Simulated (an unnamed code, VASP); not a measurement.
# Al36N37 (start site: N_i (6-fold void)) in two plane-wave programs, part 4 of 4

Aim: how closely do two programs agree when they are given the same cell, functional and k mesh? Of the first pair: The structure shown is the start of the unnamed-code relaxation below; VASP solves that cell, so the two are compared at the walk's first step.

VASP 6.6.1 and the unnamed code.

So far. Step 6 (VASP: single point, PBEsol, start cell, pair 2): The run ends at a pressure of 0.19 GPa, with forces up to 3.4 eV/Å.

**9. VASP: single point, PBEsol, relaxed atoms in a fixed cell, pair 3**

Level of this step: PBEsol, spin-polarised from a ferromagnetic start; plane waves and PAW (Al, N) (VASP).

The same cell, functional and mesh now go to VASP, with its own data sets.

INCAR reads:

```
SYSTEM = Al36N37
PREC = Accurate
ENCUT = 520
EDIFF = 1E-06
NELM = 200
ISMEAR = 0
SIGMA = 0.01
LREAL = Auto
ALGO = Normal
GGA = PS
NELECT = 296
NBANDS = 200
ISPIN = 2
MAGMOM = 0 -0 0 0 0.02 -0 0 0 0 0 0 0 0 0 0 -0 -0 0 0 0 0 0 0 0 0.02 -0 0 0 0.03 0 0 0 -0 0 0 0 -0 0.05 0 0 0.03 0.05 0 0 -0 0 0.01 0 0 0 0.01 0 0 0.04 0 0 0 0 0.03 0 0.03 0.05 0 0 0.04 0.23 0 0 -0 0.04 0 0 0.37
LORBIT = 11
LWAVE = .FALSE.
LCHARG = .FALSE.
ISIF = 2
ISYM = 0
NUPDOWN = 2
LASPH = .TRUE.
GGA_COMPAT = .FALSE.
NCORE = 2
```

POSCAR reads:

```
Al36N37
1.0
    9.3449670082      0.0000000862      0.0000000000
   -4.6724835787      8.0929787835      0.0000000000
    0.0000000000      0.0000000000      9.9778324024
Al N
36 37
Direct
    0.2230262844      0.1128744125      0.2450504267
    0.1122878231      0.2234085103      0.5035592171
    0.2251045649      0.1105369280      0.7473955002
    0.1133705111      0.2224027230      0.9969684252
    0.1961356980      0.4332058308      0.2577109393
    0.1122229059      0.5558833993      0.5034823788
    0.2276521315      0.4464624318      0.7513328188
    0.1139467133      0.5561922233      0.9967108894
    0.2216490349      0.7784285476      0.2454684294
    0.1103762024      0.8890286397      0.4930327111
    0.2250045944      0.7800279138      0.7477212581
    0.1137760883      0.8890566749      0.9980560346
    0.5572626494      0.1139646187      0.2455127310
    0.4468108866      0.2253233059      0.4930582296
    0.5557241128      0.1107005552      0.7477900293
    0.4464075481      0.2218526384      0.9980593469
    0.5628014482      0.4620920330      0.2403005119
    0.4460357834      0.5571331390      0.4953134437
    0.5572504698      0.4442324931      0.7465851873
    0.4586606281      0.5587533210      0.0147272093
    0.5614771899      0.7742262954      0.2444521461
    0.4462963293      0.8893976918      0.4950889801
    0.5581314358      0.7775638507      0.7500997202
    0.4469858242      0.8886679158      0.9998165393
    0.9025500419      0.1395453456      0.2576280893
    0.7797363332      0.2233780247      0.5035405400
    0.8893053648      0.1080550673      0.7513497624
    0.7795105596      0.2216597850      0.9967032177
    0.9050346959      0.4305702750      0.2575580303
    0.7786426054      0.5568753001      0.4939958162
    0.8893142185      0.4463541008      0.7498923306
    0.7762181895      0.5593535426      0.0084324256
    0.8736408140      0.7728239208      0.2403456723
    0.7786664914      0.8897089551      0.4953135248
    0.8914484428      0.7784887394      0.7466191081
    0.7768090148      0.8768080099      0.0147528049
    0.2227661670      0.1130826336      0.4374870782
    0.1158539156      0.2201576241      0.1840935795
    0.2252549026      0.1102097120      0.9365472241
    0.1138959378      0.2219142590      0.6932662227
    0.2218914519      0.4447433563      0.4507040831
    0.1152226516      0.5643055312      0.1830612984
    0.2286549728      0.4468005496      0.9397760479
    0.1139785420      0.5570490602      0.6930453811
    0.2224593943      0.7775320170      0.4381503384
    0.1090811770      0.8890282225      0.1885675651
    0.2262537431      0.7804837073      0.9367469216
    0.1140856198      0.8896062409      0.6837492697
    0.5581495162      0.1131375375      0.4381700398
    0.4468193460      0.2266652170      0.1885738977
    0.5551990461      0.1094939443      0.9368037900
    0.4461738084      0.2215519874      0.6838072884
    0.5571241967      0.4475183603      0.4362608884
    0.4097023769      0.5439625626      0.2047271456
    0.5540305032      0.4363821914      0.9323778791
    0.4480773751      0.5567684711      0.6874246313
    0.5567190479      0.7790299931      0.4388168418
    0.4453298418      0.8903426005      0.1900360307
    0.5561540259      0.7794359283      0.9387105070
    0.4467785563      0.8889573324      0.6864024426
    0.8910541411      0.1138780252      0.4506326264
    0.7713403530      0.2203294869      0.1830419575
    0.8888779976      0.1069327803      0.9398249763
    0.7786900390      0.2216787528      0.6930998315
    0.8905754006      0.4449246415      0.4496567849
    0.7981349817      0.5375585292      0.2029730568
    0.8897247372      0.4458358823      0.9380475666
    0.7792241431      0.5565240377      0.6860901150
    0.8881403075      0.7784344891      0.4362499364
    0.7918634171      0.9259297318      0.2047690009
    0.8992281917      0.7814736907      0.9324394245
    0.7789034114      0.8876592111      0.6874658644
    0.6774516837      0.6579971714      0.1246587412
```

KPOINTS reads:

```
Points of the shifted mesh
1
Reciprocal
 0.2500000000  0.2500000000  0.2500000000 1
```

Potentials, in the order of the species: Al and N (PBE family, release 64).

Launch:

```
$ mpirun -np 8 vasp_std
```

Numbers of over 12 decimals in the logs are rounded to 6 here.

Log:

```text
[... set-up lines as in an earlier step ...]
 entering main loop
       N       E                     dE             d eps       ncg     rms          rms(c)
DAV:   1     0.127537817314E+04    0.12754E+04   -0.13818E+05   800   0.134E+03
DAV:   2    -0.484951122567E+03   -0.17603E+04   -0.16894E+04   992   0.274E+02
DAV:   3    -0.620340762355E+03   -0.13539E+03   -0.13418E+03   960   0.798E+01
DAV:   4    -0.622500066724E+03   -0.21593E+01   -0.21519E+01   960   0.107E+01
DAV:   5    -0.622542488630E+03   -0.42422E-01   -0.42377E-01   976   0.145E+00BRMIX: very serious problems
 the old and the new charge density differ
 old charge density:   293.00000 new  296.00000
    0.504E+01
DAV:   6    -0.541107045684E+03    0.81435E+02   -0.32719E+02   920   0.334E+01    0.184E+01
DAV:   7    -0.540489621699E+03    0.61742E+00   -0.11115E+01   920   0.711E+00    0.122E+01
DAV:   8    -0.539799605121E+03    0.69002E+00   -0.12716E+00   944   0.320E+00    0.271E+00
DAV:   9    -0.539758687528E+03    0.40918E-01   -0.27680E-01   968   0.141E+00    0.127E+00
[...]
DAV:  14    -0.539765520739E+03   -0.47840E-04   -0.45923E-04   936   0.504E-02    0.339E-02
DAV:  15    -0.539765523534E+03   -0.27950E-05   -0.41711E-05   968   0.150E-02    0.173E-02
DAV:  16    -0.539765524369E+03   -0.83464E-06   -0.84760E-06   984   0.833E-03
   1 F= -.53976552E+03 E0= -.53976552E+03  d E =-.188050E-14  mag=     2.0000
```

From OUTCAR (step 9):

```text
  FREE ENERGIE OF THE ION-ELECTRON SYSTEM (eV)
  ---------------------------------------------------
  free  energy   TOTEN  =      -539.7655243685 eV

  energy  without entropy=     -539.7655243685  energy(sigma->0) =     -539.76552437

 magnetization (x)
# of ion       s       p       d       tot
------------------------------------------
    1        0.001   0.002   0.000   0.003
    2       -0.000  -0.000   0.000  -0.001
    3        0.000   0.000   0.000   0.001
    4        0.001   0.001   0.000   0.002
    5        0.008   0.024   0.000   0.032
    6       -0.000  -0.000   0.000  -0.001
    7        0.000   0.000   0.000   0.000
    8        0.001   0.001   0.000   0.002
    9        0.000   0.002   0.000   0.002
   10        0.000   0.000   0.000   0.000
   11        0.001   0.001   0.000   0.001
   12       -0.000  -0.000   0.000  -0.000
   13        0.001   0.002   0.000   0.002
[...]
--------------------------------------------------
tot          0.128   0.967   0.000   1.095
```

The run ends at a pressure of 8.68 GPa, with forces up to 0.024 eV/Å.

**10. Comparison**

What differs besides the data sets and the points named for the pairs above, as far as they apply: VASP starts from the moments at which the unnamed code ended; site moments are counted in spheres of each program's own size. Total energies have different zeros and are not compared.

The two programs side by side:

```csv
quantity,unnamed code,VASP,difference
"total moment, fixed by the input (μB)",2.00,2.00,0.00
moment on N73 (μB),0.37,0.34,+0.03
moment on N66 (μB),0.23,0.23,+0.01
moment on Al29 (μB),0.03,0.06,-0.03
moment on N62 (μB),0.05,0.05,0.00
moment on N42 (μB),0.05,0.05,0.00
moment on N38 (μB),0.05,0.05,0.00
```

The largest component of a force difference here is 11 meV/Å. The cell carries a charge of -3 e against a uniform background, so its pressure also hangs on how the neutralising background is counted, and in a defect's cell a gap may be the spacing between its levels.

**11. What came out**

```yaml
r_m_s_force_difference_single_point_pbesol_start_cell_pair_1: 0.75 % of the r.m.s. force
r_m_s_force_difference_single_point_pbesol_start_cell_pair_2: 1.6 % of the r.m.s. force
difference_in_moment_on_n73_single_point_pbesol_relaxed_atoms_in_a_fixed_cell_pair_3: 0.034 μB
```

**Reading.** The r.m.s. force difference is 1.6 % of the r.m.s. force (single point, PBEsol, start cell, pair 2), within the 3 % picked in this series as the mark of a large difference. 7 further pairs of this series are not shown here. How closely two codes agree says nothing of how well the functional describes the real material.

[Lines on the potential files, build, host, timing and source positions are cut from VASP's logs without a mark.]

[Logs are printed without paths, hosts, clocks, repeated set-up lines and the standing remarks that a program may print on its own settings, such as how far it seeks lower states.]

[Hosts, paths, dates, database ids (printed as entryN), source tags and the programs' standing remarks are cut or masked in the printed files.]

[VASP runs that did not converge can be left out without a line of their own.]
